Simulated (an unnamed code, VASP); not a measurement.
# Cross-check of NaI between VASP and the unnamed code

Aim: how closely do two programs agree when they are given the same cell, functional and k mesh? The cell is taken from a series of runs on this material, whose earlier steps may have relaxed, scaled, displaced or heated it; both programs get it as it stands.

Method: plane waves, with VASP 6.6.1 beside it; LDA, in the unnamed code.

### 1. Set-up

The structure is cubic, space group Fm-3m (No. 225). Conventional cell: a = 6.262 Å, b = 6.262 Å, c = 6.262 Å, α = 90.00°, β = 90.00°, γ = 90.00°. Nearest to Na lie 6 I at 3.13 Å. Nearest to I lie 6 Na at 3.13 Å. Farther neighbours and most contacts between anions are not listed.

As a file:

```xyz
2
Lattice="-3.1311 0.0000 3.1311 0.0000 3.1311 3.1311 -3.1311 3.1311 0.0000" Properties=species:S:1:pos:R:3 pbc="T T T"
Na    0.0000    0.0000    0.0000
I    -3.1311    3.1311    3.1311
```

### 2. VASP: zone-centre phonons, LDA

Second derivatives magnify differences that forces hide, and they need a tight electronic threshold.

Lines of VASP's logs that name or quote its potential files are left out.

Contents of INCAR:

```
SYSTEM = NaI
PREC = Accurate
ENCUT = 500
EDIFF = 1E-08
NELM = 120
ISMEAR = 0
SIGMA = 0.01
LREAL = .FALSE.
ALGO = Normal
GGA = PW92
NBANDS = 13
LORBIT = 11
LWAVE = .FALSE.
LCHARG = .FALSE.
ISIF = 2
IBRION = 8
LEPSILON = .TRUE.
LASPH = .TRUE.
GGA_COMPAT = .FALSE.
EFERMI = MIDGAP
KPAR = 2
```

Contents of POSCAR:

```
NaI
1.0
   -3.1311497024      0.0000000000      3.1311497024
    0.0000000000      3.1311497024      3.1311497024
   -3.1311497024      3.1311497024      0.0000000000
Na I
1 1
Direct
    0.0000000000      0.0000000000      0.0000000000
    0.5000000000      0.5000000000      0.5000000000
```

Contents of KPOINTS:

```
Automatic mesh
0
Gamma
8 8 8
0 0 0
```

Potentials, in the order of the species: Na_pv and I (LDA family, release 64).

Run with:

```
mpirun -np 2 vasp_std
```

Log:

```text
[banner, memory and clock lines left out]
running    2 mpi-ranks, on    1 nodes
 distrk:  each k-point on    1 cores,    2 groups
 distr:  one band on    1 cores,    1 groups

 POSCAR found type information on POSCAR NaI
 POSCAR found :  2 types and       2 ions
|                                                                             |
|               ----> ADVICE to this user running VASP <----                  |
|                                                                             |
|     You enforced a specific xc type in the INCAR file but a different       |
|     [... a line on the potential file left out ...]
|     I HOPE YOU KNOW WHAT YOU ARE DOING!                                     |
|                                                                             |

 LDA part: xc-table for (Slater(with rela. corr.)+PW92), standard interpolation
 POSCAR, INCAR and KPOINTS ok, starting setup
 FFT: planning ... GRIDC
 FFT: planning ... GRID_SOFT
 FFT: planning ... GRID
 WAVECAR not read
 entering main loop
       N       E                     dE             d eps       ncg     rms          rms(c)
DAV:   1     0.790844404062E+02    0.79084E+02   -0.65783E+03   754   0.952E+02
DAV:   2     0.855263861022E-01   -0.78999E+02   -0.73488E+02   789   0.221E+02
DAV:   3    -0.592695137107E+01   -0.60125E+01   -0.59757E+01   969   0.609E+01
DAV:   4    -0.607603911669E+01   -0.14909E+00   -0.14905E+00   932   0.984E+00
DAV:   5    -0.607921443392E+01   -0.31753E-02   -0.31752E-02   964   0.138E+00    0.174E+00
DAV:   6    -0.602440332462E+01    0.54811E-01   -0.54705E-02   879   0.167E+00    0.113E+00
DAV:   7    -0.601142290563E+01    0.12980E-01   -0.42012E-02   944   0.123E+00    0.494E-01
DAV:   8    -0.601106282070E+01    0.36008E-03   -0.27374E-03   854   0.470E-01    0.977E-02
DAV:   9    -0.601101985151E+01    0.42969E-04   -0.12763E-04   934   0.122E-01    0.288E-02
DAV:  10    -0.601101935724E+01    0.49426E-06   -0.16131E-05  1056   0.500E-02    0.504E-03
DAV:  11    -0.601101922160E+01    0.13564E-06   -0.95858E-07  1013   0.130E-02    0.404E-03
DAV:  12    -0.601101922488E+01   -0.32805E-08   -0.52110E-08   931   0.215E-03
   1 F= -.60110192E+01 E0= -.60110192E+01  d E =0.000000E+00
 Linear response reoptimize wavefunctions to high precision
DAV:   1    -0.601101922436E+01    0.52387E-09   -0.26922E-09   895   0.408E-04
DAV:   2    -0.601101922433E+01    0.29786E-10   -0.10602E-10   517   0.932E-05
 Linear response G [H, r] |phi>, progress :
  Direction:   1
       N       E                     dE             d eps       ncg     rms
RMM:   1    -0.582830725237E+02   -0.58283E+02   -0.21956E+02  1357   0.113E+02
RMM:   2    -0.537361693763E+02    0.45469E+01   -0.10598E+01  1492   0.215E+01
RMM:   3    -0.538692943561E+02   -0.13312E+00   -0.79905E-01  1536   0.650E+00
RMM:   4    -0.538754414795E+02   -0.61471E-02   -0.58797E-02  1503   0.192E+00
RMM:   5    -0.538766290383E+02   -0.11876E-02   -0.52940E-03  1526   0.471E-01
RMM:   6    -0.538766720393E+02   -0.43001E-04   -0.38904E-04  1548   0.157E-01
RMM:   7    -0.538767098181E+02   -0.37779E-04   -0.15933E-04  1580   0.589E-02
RMM:   8    -0.538767150741E+02   -0.52560E-05   -0.11487E-04  1587   0.289E-02
RMM:   9    -0.538767132535E+02    0.18206E-05    0.84658E-05  1556   0.114E-02
RMM:  10    -0.538767137099E+02   -0.45643E-06    0.10442E-04  1438   0.572E-03
RMM:  11    -0.538767136929E+02    0.16984E-07    0.21922E-05  1316   0.421E-03
RMM:  12    -0.538767130873E+02    0.60558E-06    0.14155E-04  1176   0.365E-03
RMM:  13    -0.538767127971E+02    0.29025E-06    0.61399E-05  1070   0.353E-03
RMM:  14    -0.538767133464E+02   -0.54933E-06    0.12017E-04  1021   0.348E-03
RMM:  15    -0.538767133838E+02   -0.37420E-07   -0.42982E-06  1020   0.349E-03
 Linear response G [H, r] |phi>, progress :
  Direction:   2
       N       E                     dE             d eps       ncg     rms
RMM:   1    -0.564633272298E+02   -0.56463E+02   -0.19549E+02  1338   0.109E+02
RMM:   2    -0.533308766011E+02    0.31325E+01   -0.79306E+00  1487   0.206E+01
RMM:   3    -0.534800261072E+02   -0.14915E+00   -0.76727E-01  1538   0.637E+00
RMM:   4    -0.534860543949E+02   -0.60283E-02   -0.43725E-02  1502   0.186E+00
RMM:   5    -0.534881219188E+02   -0.20675E-02   -0.64859E-03  1537   0.483E-01
RMM:   6    -0.534881617236E+02   -0.39805E-04   -0.47075E-04  1569   0.194E-01
RMM:   7    -0.534882331364E+02   -0.71413E-04   -0.25778E-04  1593   0.745E-02
RMM:   8    -0.534882371848E+02   -0.40484E-05   -0.22124E-05  1606   0.389E-02
RMM:   9    -0.534882372608E+02   -0.75975E-07   -0.51231E-05  1548   0.134E-02
RMM:  10    -0.534882406054E+02   -0.33445E-05    0.66318E-05  1475   0.615E-03
RMM:  11    -0.534882381564E+02    0.24490E-05   -0.53009E-04  1361   0.477E-03
RMM:  12    -0.534882391404E+02   -0.98407E-06   -0.57128E-04  1204   0.404E-03
[...]
RMM:   4    -0.599846870339E+00   -0.72308E-06   -0.21013E-05  1531   0.257E-02
RMM:   5    -0.599846956699E+00   -0.86360E-07   -0.80430E-07  1542   0.573E-03
RMM:   6    -0.599846970631E+00   -0.13931E-07   -0.92082E-08  1526   0.148E-03
RMM:   7    -0.599846972267E+00   -0.16365E-08    0.75645E-09  1464   0.535E-04
 change of polarisation eV/A/(eV/A) component  1 :     1.200    -0.376     0.146
[...]
RMM:  12    -0.492163848651E+00    0.70382E-06   -0.14551E-08  2343   0.237E-04    0.435E-05
RMM:  13    -0.492163741817E+00    0.10683E-06    0.43649E-08  1314   0.125E-04    0.277E-05
RMM:  14    -0.492163754646E+00   -0.12829E-07   -0.16723E-08  1063   0.883E-05    0.982E-06
 change of polarisation eV/A/(eV/A) component  1 :     0.890    -0.197     0.037
 dielectric tensor                  component  1 :     3.625    -0.580     0.109
 Linear response to external field, progress :
  Direction:   2
       N       E                     dE             d eps       ncg     rms          rms(c)
RMM:   1    -0.497884422637E+00   -0.49788E+00   -0.10927E+00  2658   0.410E+00
RMM:   2    -0.521999711325E+00   -0.24115E-01   -0.15801E-02  3115   0.649E-01    0.158E+00
RMM:   3    -0.469573783821E+00    0.52426E-01   -0.46022E-02  2622   0.827E-01    0.807E-01
RMM:   4    -0.480672079846E+00   -0.11098E-01   -0.44793E-02  2693   0.810E-01    0.147E-01
RMM:   5    -0.490684574274E+00   -0.10012E-01   -0.81208E-04  2892   0.185E-01    0.311E-02
RMM:   6    -0.491809689575E+00   -0.11251E-02   -0.11698E-04  2929   0.566E-02    0.278E-02
RMM:   7    -0.492149825612E+00   -0.34014E-03   -0.12289E-05  2919   0.194E-02    0.300E-03
RMM:   8    -0.492171879907E+00   -0.22054E-04   -0.15837E-06  2999   0.728E-03    0.765E-04
RMM:   9    -0.492164633038E+00    0.72469E-05   -0.12289E-07  3246   0.236E-03    0.187E-04
RMM:  10    -0.492165021061E+00   -0.38802E-06   -0.59592E-07  3062   0.824E-04    0.135E-04
RMM:  11    -0.492164508727E+00    0.51233E-06    0.96429E-10  2349   0.386E-04    0.582E-05
RMM:  12    -0.492163830717E+00    0.67801E-06    0.71502E-08  2350   0.238E-04    0.437E-05
RMM:  13    -0.492163727916E+00    0.10280E-06   -0.25448E-08  1293   0.124E-04    0.296E-05
RMM:  14    -0.492163728191E+00   -0.27557E-09   -0.43263E-08  1054   0.863E-05    0.128E-05
 change of polarisation eV/A/(eV/A) component  2 :    -0.236     0.890     0.070
 dielectric tensor                  component  2 :    -0.696     3.625     0.205
 Linear response to external field, progress :
  Direction:   3
       N       E                     dE             d eps       ncg     rms          rms(c)
RMM:   1    -0.497723527001E+00   -0.49772E+00   -0.10910E+00  2677   0.412E+00
RMM:   2    -0.521988786527E+00   -0.24265E-01   -0.15745E-02  3123   0.653E-01    0.158E+00
RMM:   3    -0.469573916273E+00    0.52415E-01   -0.46028E-02  2634   0.827E-01    0.806E-01
RMM:   4    -0.480668221421E+00   -0.11094E-01   -0.44747E-02  2699   0.810E-01    0.147E-01
RMM:   5    -0.490691870561E+00   -0.10024E-01   -0.80401E-04  2899   0.185E-01    0.308E-02
RMM:   6    -0.491809037764E+00   -0.11172E-02   -0.11555E-04  2926   0.564E-02    0.276E-02
RMM:   7    -0.492150941913E+00   -0.34190E-03   -0.12231E-05  2931   0.194E-02    0.293E-03
RMM:   8    -0.492172094907E+00   -0.21153E-04   -0.16164E-06  3007   0.735E-03    0.760E-04
RMM:   9    -0.492164471605E+00    0.76233E-05   -0.12591E-07  3252   0.237E-03    0.148E-04
RMM:  10    -0.492165025376E+00   -0.55377E-06   -0.15538E-07  3080   0.830E-04    0.128E-04
RMM:  11    -0.492164511148E+00    0.51423E-06    0.78174E-08  2327   0.387E-04    0.557E-05
RMM:  12    -0.492163859135E+00    0.65201E-06   -0.95476E-09  2329   0.236E-04    0.439E-05
RMM:  13    -0.492163744443E+00    0.11469E-06    0.15505E-07  1294   0.124E-04    0.269E-05
RMM:  14    -0.492163757193E+00   -0.12750E-07    0.34383E-08  1069   0.883E-05    0.760E-06
 change of polarisation eV/A/(eV/A) component  3 :    -0.121     0.021     0.890
 dielectric tensor                  component  3 :    -0.356     0.062     3.625
 Linear response DOF=           2
 Linear response progress:
  Degree of freedom:   1/  2
       N       E                     dE             d eps       ncg     rms          rms(c)
RMM:   1    -0.157780176476E+00   -0.15778E+00   -0.33830E-01  1692   0.546E+00
RMM:   2    -0.161696465222E+00   -0.39163E-02   -0.20911E-02  2440   0.101E+00    0.225E-02
RMM:   3    -0.161819821810E+00   -0.12336E-03   -0.52481E-04  2851   0.175E-01    0.947E-03
RMM:   4    -0.161850428244E+00   -0.30606E-04   -0.38664E-05  3014   0.444E-02    0.291E-03
RMM:   5    -0.161858841204E+00   -0.84130E-05   -0.19004E-06  3242   0.102E-02    0.105E-03
RMM:   6    -0.161858829607E+00    0.11598E-07   -0.17725E-07  3032   0.285E-03    0.294E-04
RMM:   7    -0.161858842016E+00   -0.12409E-07   -0.36018E-08  3267   0.109E-03    0.165E-04
RMM:   8    -0.161858558821E+00    0.28319E-06   -0.15944E-08  3242   0.436E-04    0.368E-05
RMM:   9    -0.161858579360E+00   -0.20539E-07   -0.51090E-09  3388   0.214E-04    0.281E-05
RMM:  10    -0.161858581079E+00   -0.17195E-08    0.34412E-09  3393   0.131E-04    0.162E-05
 first order change of Fermi-energy   0.83014E-05
 force on displaced ion       1 direction 1 :  -1.251   0.000   0.000
 Born effective charge ion    1 direction 1 :   1.163   0.000   0.000
 Linear response progress:
  Degree of freedom:   2/  2
       N       E                     dE             d eps       ncg     rms          rms(c)
RMM:   1    -0.821879299808E-01   -0.82188E-01    0.69691E-02  3186   0.109E+00
RMM:   2    -0.829982592637E-01   -0.81033E-03   -0.11613E-03  3129   0.254E-01    0.408E-02
RMM:   3    -0.833077498559E-01   -0.30949E-03   -0.20508E-04  2961   0.804E-02    0.225E-02
RMM:   4    -0.836226804171E-01   -0.31493E-03   -0.54797E-05  2975   0.460E-02    0.755E-03
RMM:   5    -0.836625003755E-01   -0.39820E-04   -0.30878E-06  3213   0.106E-02    0.539E-03
RMM:   6    -0.836637194903E-01   -0.12191E-05   -0.14799E-07  2776   0.226E-03    0.363E-04
RMM:   7    -0.836663213546E-01   -0.26019E-05   -0.68646E-08  3087   0.735E-04    0.166E-04
RMM:   8    -0.836654338284E-01    0.88753E-06    0.94765E-08  3074   0.255E-04    0.420E-05
RMM:   9    -0.836654668546E-01   -0.33026E-07    0.42962E-07  3292   0.115E-04    0.210E-05
RMM:  10    -0.836654669594E-01   -0.10480E-09   -0.15626E-07  3201   0.656E-05    0.421E-06
RMM:  11    -0.836654952793E-01   -0.28320E-07    0.57457E-08  3140   0.461E-05    0.357E-06
RMM:  12    -0.836654763897E-01    0.18890E-07    0.12295E-07  2723   0.379E-05    0.108E-06
RMM:  13    -0.836654716335E-01    0.47562E-08   -0.75842E-08  1987   0.339E-05    0.505E-07
 first order change of Fermi-energy  -0.49425E-03
 force on displaced ion       2 direction 1 :  -1.229   0.000   0.000
 Born effective charge ion    2 direction 1 :  -1.164   0.000   0.000
 Born effective charges drift removed
 Linear response finished
```

Hardware: 2 MPI ranks of AMD EPYC 7B13 (Zen 3), shared host.

OUTCAR, selected parts (step 2):

```text
ion  position               nearest neighbor table
   1  0.000  0.000  0.000-   2 3.13   2 3.13   2 3.13   2 3.13   2 3.13   2 3.13
   2  0.500  0.500  0.500-   1 3.13   1 3.13   1 3.13   1 3.13   1 3.13   1 3.13

  LATTYP: Found a face centered cubic cell.
 ALAT       =     6.2622994048

 Subroutine GETGRP returns: Found 48 space group operations
 (whereof 48 operations were pure point group operations)

The static configuration has the point symmetry O_h .

 Found     29 irreducible k-points:

   k-points           NKPTS =     29   k-points in BZ     NKDIM =     29   number of bands    NBANDS=     13

   dimension x,y,z NGX =    32 NGY =   32 NGZ =   32
   dimension x,y,z NGXF=    64 NGYF=   64 NGZF=   64

   ENCUT  =  500.0 eV  36.75 Ry    6.06 a.u.   8.07  8.07  8.07*2*pi/ulx,y,z

   NELECT =      14.0000    total number of electrons

 k-points in reciprocal lattice and weights: Automatic mesh
   0.00000000  0.00000000  0.00000000       0.002
   0.12500000  0.00000000  0.00000000       0.016
   0.25000000  0.00000000  0.00000000       0.016
   0.37500000  0.00000000  0.00000000       0.016
   0.50000000  0.00000000  0.00000000       0.008
   0.12500000  0.12500000  0.00000000       0.012
   0.25000000  0.12500000  0.00000000       0.047
   0.37500000  0.12500000  0.00000000       0.047
   0.50000000  0.12500000  0.00000000       0.047
[...]
-0.37500000  0.50000000  0.12500000       0.023
  -0.25000000  0.50000000  0.25000000       0.012

 average (electrostatic) potential at core
       1 -45.3544       2 -93.3981

  Total        0.0019307      0.0019307      0.0019307     -0.0000000     -0.0000000      0.0000000
  in kB        0.0503824      0.0503824      0.0503824     -0.0000000     -0.0000000      0.0000000
  external PRESSURE =       0.0503824 kB  Pullay stress =       0.0000000 kB

  energy-cutoff  :      500.00
  volume of cell :       61.40
      direct lattice vectors                 reciprocal lattice vectors
    -3.131149702  0.000000000  3.131149702    -0.159685754 -0.159685754  0.159685754
     0.000000000  3.131149702  3.131149702     0.159685754  0.159685754  0.159685754
    -3.131149702  3.131149702  0.000000000    -0.159685754  0.159685754 -0.159685754

 POSITION                                       TOTAL-FORCE (eV/Angst)
 -----------------------------------------------------------------------------------
      0.00000      0.00000      0.00000         0.000000      0.000000      0.000000
     -3.13115      3.13115      3.13115         0.000000      0.000000      0.000000
 -----------------------------------------------------------------------------------
    total drift:                                0.000000      0.000000     -0.000000

 MACROSCOPIC STATIC DIELECTRIC TENSOR (including local field effects in DFT)
 ------------------------------------------------------
           3.624557     0.000000    -0.000000
           0.000000     3.624557     0.000000
          -0.000000    -0.000000     3.624557
 ------------------------------------------------------

 PIEZOELECTRIC TENSOR (including local field effects)  for field in x, y, z        (C/m^2)
          XX          YY          ZZ          XY          YZ          ZX
  --------------------------------------------------------------------------------
  x     0.00000     0.00000     0.00000     0.00000     0.00000     0.00000
  y     0.00000     0.00000     0.00000     0.00000     0.00000     0.00000
  z     0.00000     0.00000     0.00000     0.00000     0.00000     0.00000

 BORN EFFECTIVE CHARGES (including local field effects) (in |e|, cummulative output)
 ---------------------------------------------------------------------------------
 ion    1
    1     1.16341    -0.00000     0.00000
    2     0.00000     1.16341     0.00000
    3     0.00000     0.00000     1.16341
 ion    2
    1    -1.16341     0.00000     0.00000
    2    -0.00000    -1.16341     0.00000
    3     0.00000     0.00000    -1.16341

 Eigenvectors and eigenvalues of the dynamical matrix
 ----------------------------------------------------

   1 f  =    3.958269 THz    24.870540 2PiTHz  132.033657 cm-1    16.370080 meV
             X         Y         Z           dx          dy          dz
      0.000000  0.000000  0.000000     0.000000    0.921379    0.000000
     -3.131150  3.131150  3.131150     0.000000   -0.388665    0.000000

   2 f  =    3.958269 THz    24.870540 2PiTHz  132.033657 cm-1    16.370080 meV
             X         Y         Z           dx          dy          dz
      0.000000  0.000000  0.000000     0.921379    0.000000    0.000000
     -3.131150  3.131150  3.131150    -0.388665    0.000000    0.000000

   3 f  =    3.958269 THz    24.870540 2PiTHz  132.033657 cm-1    16.370080 meV
             X         Y         Z           dx          dy          dz
      0.000000  0.000000  0.000000     0.000000    0.000000    0.921379
     -3.131150  3.131150  3.131150     0.000000    0.000000   -0.388665

   4 f/i=    0.012753 THz     0.080131 2PiTHz    0.425404 cm-1     0.052743 meV
             X         Y         Z           dx          dy          dz
      0.000000  0.000000  0.000000    -0.388665    0.000000    0.000000
     -3.131150  3.131150  3.131150    -0.921379    0.000000    0.000000

   5 f/i=    0.012753 THz     0.080131 2PiTHz    0.425404 cm-1     0.052743 meV
             X         Y         Z           dx          dy          dz
      0.000000  0.000000  0.000000     0.000000    0.000000   -0.388665
     -3.131150  3.131150  3.131150     0.000000    0.000000   -0.921379

   6 f/i=    0.012753 THz     0.080131 2PiTHz    0.425404 cm-1     0.052743 meV
             X         Y         Z           dx          dy          dz
      0.000000  0.000000  0.000000     0.000000   -0.388665    0.000000
     -3.131150  3.131150  3.131150     0.000000   -0.921379    0.000000

 MACROSCOPIC STATIC DIELECTRIC TENSOR IONIC CONTRIBUTION
 ------------------------------------------------------
           3.216901    -0.000000    -0.000000
          -0.000000     3.216901    -0.000000
          -0.000000    -0.000000     3.216901
 ------------------------------------------------------

 ELASTIC MODULI CONTR FROM IONIC RELAXATION (kBar)
 Direction    XX          YY          ZZ          XY          YZ          ZX
 --------------------------------------------------------------------------------
 XX           0.0000      0.0000      0.0000      0.0000      0.0000      0.0000
 YY           0.0000      0.0000      0.0000      0.0000      0.0000      0.0000
 ZZ           0.0000      0.0000      0.0000      0.0000      0.0000      0.0000
 XY           0.0000      0.0000      0.0000      0.0000      0.0000      0.0000
 YZ           0.0000      0.0000      0.0000      0.0000      0.0000      0.0000
 ZX           0.0000      0.0000      0.0000      0.0000      0.0000      0.0000
 --------------------------------------------------------------------------------

 PIEZOELECTRIC TENSOR IONIC CONTR  for field in x, y, z        (C/m^2)
          XX          YY          ZZ          XY          YZ          ZX
  --------------------------------------------------------------------------------
  x     0.00000     0.00000     0.00000     0.00000     0.00000     0.00000
  y     0.00000     0.00000     0.00000     0.00000     0.00000     0.00000
  z     0.00000     0.00000     0.00000     0.00000     0.00000     0.00000
```

[end of part 1 of 2]

[Lines on the potential files, build, host, timing and source positions are cut from VASP's logs without a mark.]

[Logs are printed without paths, hosts, clocks, repeated set-up lines and the standing remarks that a program may print on its own settings, such as how far it seeks lower states.]

[Hosts, paths, dates, database ids (printed as entryN), source tags and the programs' standing remarks are cut or masked in the printed files.]

[VASP runs that did not converge can be left out without a line of their own.]
